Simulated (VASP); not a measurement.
# Ca4Al6O13 (I-43m) in VASP: single point with PBEsol

Aim: the single point of Ca4Al6O13 with PBEsol.

Program: VASP 6.6.1. These are calculated values, not measurements. Logs are shortened: lines on timing, memory, paths and dates and some standing lists are left out, and cuts for length are marked.

### Step 1. The cell of the first run

The structure is cubic, space group I-43m (No. 217). The conventional cell has a = 8.784 Å, b = 8.784 Å, c = 8.784 Å, α = 90.00°, β = 90.00°, γ = 90.00°. Within 3.0 Å of Ca (site symmetry 3m) lie 4 O at 2.24 to 2.33 Å. Within 2.3 Å of Al (site symmetry -4) lie 4 O at 1.76 Å. O (site symmetry -43m) has 4 Ca at 2.33 Å within 3.1 Å. Within 2.3 Å of O (site symmetry m) lie 2 Al at 1.76 Å and 1 Ca at 2.24 Å.

### Step 2. Single point, PBEsol

INCAR reads:

```
PREC = Accurate ; ENCUT = 520
EDIFF = 1E-6 ; ISMEAR = -1
SIGMA = 0.01 ; LREAL = Auto
LASPH = T ; NELM = 60
ALGO = Normal ; ISIF = 2
LWAVE = F ; LCHARG = F
GGA = PS ; NBANDS = 85
```

KPOINTS reads:

```
Automatic mesh
0
Gamma
  5 5 5
```

POSCAR reads:

```
Ca4Al6O13
1.0
   -4.3921497525      4.3921497525      4.3921497525
    4.3921497525     -4.3921497525      4.3921497525
    4.3921497525      4.3921497525     -4.3921497525
Ca Al O
4 6 13
Direct
    1.0000000000      0.6940988043      1.0000000000
    0.6940988043      1.0000000000      0.0000000000
    1.0000000000      0.0000000000      0.6940988043
    0.3059011957      0.3059011957      0.3059011957
    0.7500000000      0.2500000000      0.5000000000
    0.7500000000      0.5000000000      0.2500000000
    0.2500000000      0.5000000000      0.7500000000
    0.5000000000      0.7500000000      0.2500000000
    0.5000000000      0.2500000000      0.7500000000
    0.2500000000      0.7500000000      0.5000000000
    0.0000000000      0.0000000000      0.0000000000
    0.5466313009      0.2781668731      0.5466313009
    0.7218331269      0.2684644278      0.2684644278
    0.2684644278      0.2684644278      0.7218331269
    0.7315355722      0.4533686991      0.0000000000
    0.0000000000      0.4533686991      0.7315355722
    0.0000000000      0.7315355722      0.4533686991
    0.2781668731      0.5466313009      0.5466313009
    0.5466313009      0.5466313009      0.2781668731
    0.4533686991      0.7315355722      0.0000000000
    0.2684644278      0.7218331269      0.2684644278
    0.4533686991      0.0000000000      0.7315355722
    0.7315355722      0.0000000000      0.4533686991
```

Potentials or basis: VASP PAW PBE potentials, release 64 (Ca_sv, Al, O).

On the command line:

```bash
> cat potpaw_PBE.64/Ca_sv/POTCAR potpaw_PBE.64/Al/POTCAR potpaw_PBE.64/O/POTCAR > POTCAR
> mpirun -np 1 vasp_std > vasp.out
```

OUTCAR:

```text
PREC = Accurate
   ENCUT = 520
   EDIFF = 1E-6
   ISMEAR = -1
   LREAL = Auto
   LASPH = T
   NELM = 60
   ISIF = 2
   GGA = PS

 ion  position               nearest neighbor table
   1  0.000  0.694  0.000-  21 2.24  16 2.24  15 2.24  11 2.33
   2  0.694  0.000  0.000-  13 2.24  20 2.24  22 2.24  11 2.33
   3  0.000  0.000  0.694-  14 2.24  17 2.24  23 2.24  11 2.33
   4  0.306  0.306  0.306-  12 2.24  18 2.24  19 2.24  11 2.33
   5  0.750  0.250  0.500-  12 1.76  16 1.76  23 1.76  13 1.76   7 3.11   9 3.11   6 3.11   8 3.11

   6  0.750  0.500  0.250-  19 1.76  17 1.76  15 1.76  13 1.76   8 3.11  10 3.11   5 3.11   9 3.11

   7  0.250  0.500  0.750-  18 1.76  16 1.76  20 1.76  14 1.76   9 3.11  10 3.11   8 3.11   5 3.11

   8  0.500  0.750  0.250-  19 1.76  20 1.76  23 1.76  21 1.76   6 3.11  10 3.11   5 3.11   7 3.11

   9  0.500  0.250  0.750-  12 1.76  15 1.76  22 1.76  14 1.76   6 3.11   7 3.11   5 3.11  10 3.11

  10  0.250  0.750  0.500-  18 1.76  17 1.76  22 1.76  21 1.76   8 3.11   9 3.11   7 3.11   6 3.11

  11  0.000  0.000  0.000-   1 2.33   2 2.33   3 2.33   4 2.33
  12  0.547  0.278  0.547-   5 1.76   9 1.76   4 2.24
  13  0.722  0.268  0.268-   5 1.76   6 1.76   2 2.24
  14  0.268  0.268  0.722-   7 1.76   9 1.76   3 2.24
  15  0.732  0.453  0.000-   6 1.76   9 1.76   1 2.24
  16  0.000  0.453  0.732-   7 1.76   5 1.76   1 2.24
  17  0.000  0.732  0.453-   6 1.76  10 1.76   3 2.24
  18  0.278  0.547  0.547-   7 1.76  10 1.76   4 2.24
  19  0.547  0.547  0.278-   6 1.76   8 1.76   4 2.24
  20  0.453  0.732  0.000-   7 1.76   8 1.76   2 2.24
  21  0.268  0.722  0.268-   8 1.76  10 1.76   1 2.24
  22  0.453  0.000  0.732-   9 1.76  10 1.76   2 2.24
  23  0.732  0.000  0.453-   8 1.76   5 1.76   3 2.24

  LATTYP: Found a body centered cubic cell.
 ALAT       =     8.7842995050

  Lattice vectors:

 A1 = (  -4.3921497525,   4.3921497525,   4.3921497525)
 A2 = (   4.3921497525,  -4.3921497525,   4.3921497525)
 A3 = (   4.3921497525,   4.3921497525,  -4.3921497525)

Analysis of symmetry for initial positions (statically):
=====================================================================
 Subroutine PRICEL returns:
 Original cell was already a primitive cell.

 Routine SETGRP: Setting up the symmetry group for a
 body centered cubic supercell.

 Subroutine GETGRP returns: Found 24 space group operations
 (whereof 24 operations were pure point group operations)
 out of a pool of 48 trial point group operations.

The static configuration has the point symmetry T_d .

Analysis of symmetry for dynamics (positions and initial velocities):
=====================================================================
 Subroutine PRICEL returns:
 Original cell was already a primitive cell.

 Routine SETGRP: Setting up the symmetry group for a
 body centered cubic supercell.

 Subroutine GETGRP returns: Found 24 space group operations
 (whereof 24 operations were pure point group operations)
 out of a pool of 48 trial point group operations.

The dynamic configuration has the point symmetry T_d .

 Subroutine INISYM returns: Found 24 space group operations
 (whereof 24 operations are pure point group operations),
 and found     1 'primitive' translations

----------------------------------------------------------------------------------------

                                     Primitive cell

  volume of cell :     338.9155

  direct lattice vectors                    reciprocal lattice vectors
    -4.392149752  4.392149752  4.392149752     0.000000000  0.113839470  0.113839470
     4.392149752 -4.392149752  4.392149752     0.113839470  0.000000000  0.113839470
     4.392149752  4.392149752 -4.392149752     0.113839470  0.113839470  0.000000000

  length of vectors
     7.607426526  7.607426526  7.607426526     0.160993322  0.160993322  0.160993322

  position of ions in fractional coordinates (direct lattice)
     0.000000000  0.694098804  0.000000000
     0.694098804  0.000000000  0.000000000
     0.000000000  0.000000000  0.694098804
     0.305901196  0.305901196  0.305901196
     0.750000000  0.250000000  0.500000000
     0.750000000  0.500000000  0.250000000
[... 15 lines left out ...]
     0.453368699  0.000000000  0.731535572
     0.731535572  0.000000000  0.453368699

  ion indices of the primitive-cell ions
   primitive index   ion index
                 1           1
                 2           2
                 3           3
                 4           4
                 5           5
                 6           6
[... 15 lines left out ...]
                22          22
                23          23

----------------------------------------------------------------------------------------

 KPOINTS: Automatic mesh

Automatic generation of k-mesh.
 Grid dimensions read from file:
 generate k-points for:    5    5    5

 Generating k-lattice:

  Cartesian coordinates                     Fractional coordinates (reciprocal lattice)
     0.000000000  0.022767894  0.022767894     0.200000000  0.000000000  0.000000000
     0.022767894  0.000000000  0.022767894     0.000000000  0.200000000  0.000000000
     0.022767894  0.022767894  0.000000000     0.000000000  0.000000000  0.200000000

  Length of vectors
     0.032198664  0.032198664  0.032198664

  Shift w.r.t. Gamma in fractional coordinates (k-lattice)
     0.000000000  0.000000000  0.000000000

 Subroutine IBZKPT returns following result:
 ===========================================

 Found     10 irreducible k-points:

 Following reciprocal coordinates:
            Coordinates               Weight
  0.000000  0.000000  0.000000      1.000000
  0.200000  0.000000  0.000000     12.000000
  0.400000  0.000000  0.000000     12.000000
  0.200000  0.200000  0.000000     24.000000
  0.400000  0.200000  0.000000     24.000000
  0.200000  0.200000  0.200000      8.000000
 -0.200000  0.200000  0.200000      6.000000
 -0.400000  0.400000  0.200000     24.000000
 -0.400000 -0.400000  0.200000      8.000000
 -0.400000  0.400000  0.400000      6.000000
   k-points           NKPTS =     10   k-points in BZ     NKDIM =     10   number of bands    NBANDS=     85
   number of dos      NEDOS =    301   number of ions     NIONS =     23
   total plane-waves  NPLWV = 216000
   dimension x,y,z NGX =    60 NGY =   60 NGZ =   60
   dimension x,y,z NGXF=   120 NGYF=  120 NGZF=  120
   ions per type =               4   6  13
   NGX,Y,Z   is equivalent  to a cutoff of  13.11, 13.11, 13.11 a.u.
   NGXF,Y,Z  is equivalent  to a cutoff of  26.22, 26.22, 26.22 a.u.
 SYSTEM =  unknown system
   PREC   = accura    normal or accurate (medium, high low for compatibility)
   ISTART =      0    job   : 0-new  1-cont  2-samecut
   ICHARG =      2    charge: 1-file 2-atom 10-const
   ISPIN  =      1    spin polarized calculation?
   LNONCOLLINEAR =      F non collinear calculations
   LSORBIT =      F    spin-orbit coupling
   LASPH  =      T    aspherical Exc in radial PAW
   ENCUT  =  520.0 eV  38.22 Ry    6.18 a.u.  14.14 14.14 14.14*2*pi/ulx,y,z
   NELM   =     60;   NELMIN=  2; NELMDL= -5     # of ELM steps
   EDIFF  = 0.1E-05   stopping-criterion for ELM
   LREAL  =      T    real-space projection
   EDIFFG = 0.1E-04   stopping-criterion for IOM
   NSW    =      0    number of steps for IOM
   IBRION =     -1    ionic relax: 0-MD 1-quasi-New 2-CG
   NFREE  =      0    steps in history (QN), initial steepest desc. (CG)
   ISIF   =      2    stress and relaxation
   ISYM   =      2    0-nonsym 1-usesym 2-fastsym
   POTIM  = 0.5000    time-step for ionic-motion
   TEBEG  =    0.0;   TEEND  =   0.0 temperature during run
   PSTRESS=    0.0 pullay stress
   NELECT =     136.0000    total number of electrons
   NUPDOWN=      -1.0000    fix difference up-down
   EMIN   =  10.00;   EMAX   =-10.00  energy-range for DOS
   EFERMI =   0.00;   METHOD = LEGACY
   ISMEAR =    -1;   SIGMA  =   0.01  broadening in eV -4-tet -1-fermi 0-gaus
   EFERMI_NEDOS =   21; number of points for ismear=-14 and -15
   IALGO  =     38    algorithm
   IMIX   =      4    mixing-type and parameters
     AMIX     =   0.40;   BMIX     =  1.00
     AMIX_MAG =   1.60;   BMIX_MAG =  1.00
  volume/ion in A,a.u.               =      14.74        99.44
  Fermi-wavevector in a.u.,A,eV,Ry     =   1.207510  2.281863 19.838382  1.458080
  Thomas-Fermi vector in A             =   2.343145
   LORBIT       =      0    0 simple, 1 ext, 2 COOP (PROOUT), +10 PAW based schemes
   GGA     = PS    functional components
   LHFCALC =     F    Hartree Fock is set to
   AEXX    =    0.0000 exact exchange contribution
   IVDW    =     0    specifies the selected vdW correction
   LEPSILON=     F    determine dielectric tensor
   LRPA    =     F    only Hartree local field effects (RPA)
 non-spin polarized calculation
  energy-cutoff  :      520.00
  volume of cell :      338.92
 maximum number of plane-waves:      9189
 NGX is ok and might be reduce to    60
   NGX = 29   NGY = 29   NGZ = 29

 number of electron     136.0000007 magnetization

 Free energy of the ion-electron system (eV)
  ---------------------------------------------------
  ext. energy  EPLUGINS =         0.00000000
  ---------------------------------------------------
  free energy    TOTEN  =      -171.09114536 eV

  energy without entropy =     -171.09114536  energy(sigma->0) =     -171.09114536

 E-fermi :   1.2245     XC(G=0):  -9.2375

 val. band max:        0.8899051915   @ k =  -0.4000   0.4000   0.4000
 cond. band min:       4.8538811907   @ k =   0.0000   0.0000   0.0000
 fundamental gap:      3.9639759992
 Fermi energy:         1.2245184811

 k-point     1 :       0.0000    0.0000    0.0000
  band No.  band energies     occupation
      1     -36.1780      2.00000
      2     -36.1677      2.00000
      3     -36.1677      2.00000
      4     -36.1677      2.00000
      5     -17.7305      2.00000
      6     -17.6069      2.00000
[... 72 lines left out ...]
     79       8.8927      0.00000
[... 746 lines left out ...]
     79       8.4550      0.00000
     80       8.7057      0.00000
 [bands above 80 left out]

------------------------ aborting loop because EDIFF is reached ----------------------------------------

  FORCE on cell =-STRESS in cart. coord.  units (eV):
  Direction    XX          YY          ZZ          XY          YZ          ZX
  --------------------------------------------------------------------------------------
  -------------------------------------------------------------------------------------
  Total        0.6529461      0.6529461      0.6529461      0.0000000     -0.0000000      0.0000000
  in kB        3.0867147      3.0867147      3.0867147      0.0000000     -0.0000000      0.0000000
  external PRESSURE =       3.0867147 kB  Pullay stress =       0.0000000 kB

 VOLUME and BASIS-vectors are now :
 -----------------------------------------------------------------------------
  energy-cutoff  :      520.00
  volume of cell :      338.92
      direct lattice vectors                 reciprocal lattice vectors
    -4.392149752  4.392149752  4.392149752     0.000000000  0.113839470  0.113839470
     4.392149752 -4.392149752  4.392149752     0.113839470  0.000000000  0.113839470
     4.392149752  4.392149752 -4.392149752     0.113839470  0.113839470  0.000000000

 POSITION                                       TOTAL-FORCE (eV/Angst)
 -----------------------------------------------------------------------------------
      3.04859     -3.04859      3.04859         0.017948     -0.017948      0.017948
     -3.04859      3.04859      3.04859        -0.017948      0.017948      0.017948
      3.04859      3.04859     -3.04859         0.017948      0.017948     -0.017948
      1.34356      1.34356      1.34356        -0.017948     -0.017948     -0.017948
      0.00000      4.39215      2.19607        -0.000000     -0.000000     -0.000000
      0.00000      2.19607      4.39215        -0.000000     -0.000000     -0.000000
[... 15 lines left out ...]
      1.22175      5.20428     -1.22175        -0.004669     -0.027645      0.004669
     -1.22175      5.20428      1.22175         0.004669     -0.027645     -0.004669
 -----------------------------------------------------------------------------------
    total drift:                               -0.000008     -0.000008     -0.000008

  FREE ENERGIE OF THE ION-ELECTRON SYSTEM (eV)
  ---------------------------------------------------
  free  energy   TOTEN  =      -171.0911453615 eV

  energy  without entropy=     -171.0911453615  energy(sigma->0) =     -171.09114536
```

Run time: 7.4 min. Hardware: 1 thread of Intel Xeon Platinum 8375C at 2.90GHz (Ice Lake), shared host; peak memory 0.58 GiB.

Results:

| Quantity | Value |
| --- | --- |
| Free energy | -171.0911 eV |
| Pressure | 0.3 GPa |
| Largest force | 0.031 eV/Å |
| Band gap on the k mesh | 3.96 eV (least direct gap 3.99 eV) |

Forces on the atoms (eV/Å):
```
Ca   0.018 -0.018  0.018
Ca  -0.018  0.018  0.018
Ca   0.018  0.018 -0.018
Ca  -0.018 -0.018 -0.018
Al   0.000  0.000  0.000
Al   0.000  0.000  0.000
Al   0.000  0.000  0.000
Al   0.000  0.000  0.000
Al   0.000  0.000  0.000
Al   0.000  0.000  0.000
O    0.000  0.000  0.000
O   -0.005  0.028 -0.005
O    0.028  0.005  0.005
O    0.005  0.005  0.028
O    0.005 -0.005 -0.028
O   -0.028 -0.005  0.005
O   -0.028  0.005 -0.005
O    0.028 -0.005 -0.005
O   -0.005 -0.005  0.028
O   -0.005  0.005 -0.028
O    0.005  0.028  0.005
O   -0.005 -0.028  0.005
O    0.005 -0.028 -0.005
```

Levels at points of the mesh, in eV from the valence-band top:
```tsv
k point	band 64	band 65	band 66	band 67	band 68	band 69	band 70	band 71	band 72	band 73
(0.00, 0.00, 0.00)	-0.18	-0.18	-0.02	-0.02	-0.02	3.96	6.44	6.44	6.44	6.54
```

Caveat: the PAW data sets were made with another functional, which shifts forces and pressure a little; an odd mesh through Γ misses points on the zone boundary, where band edges can lie.
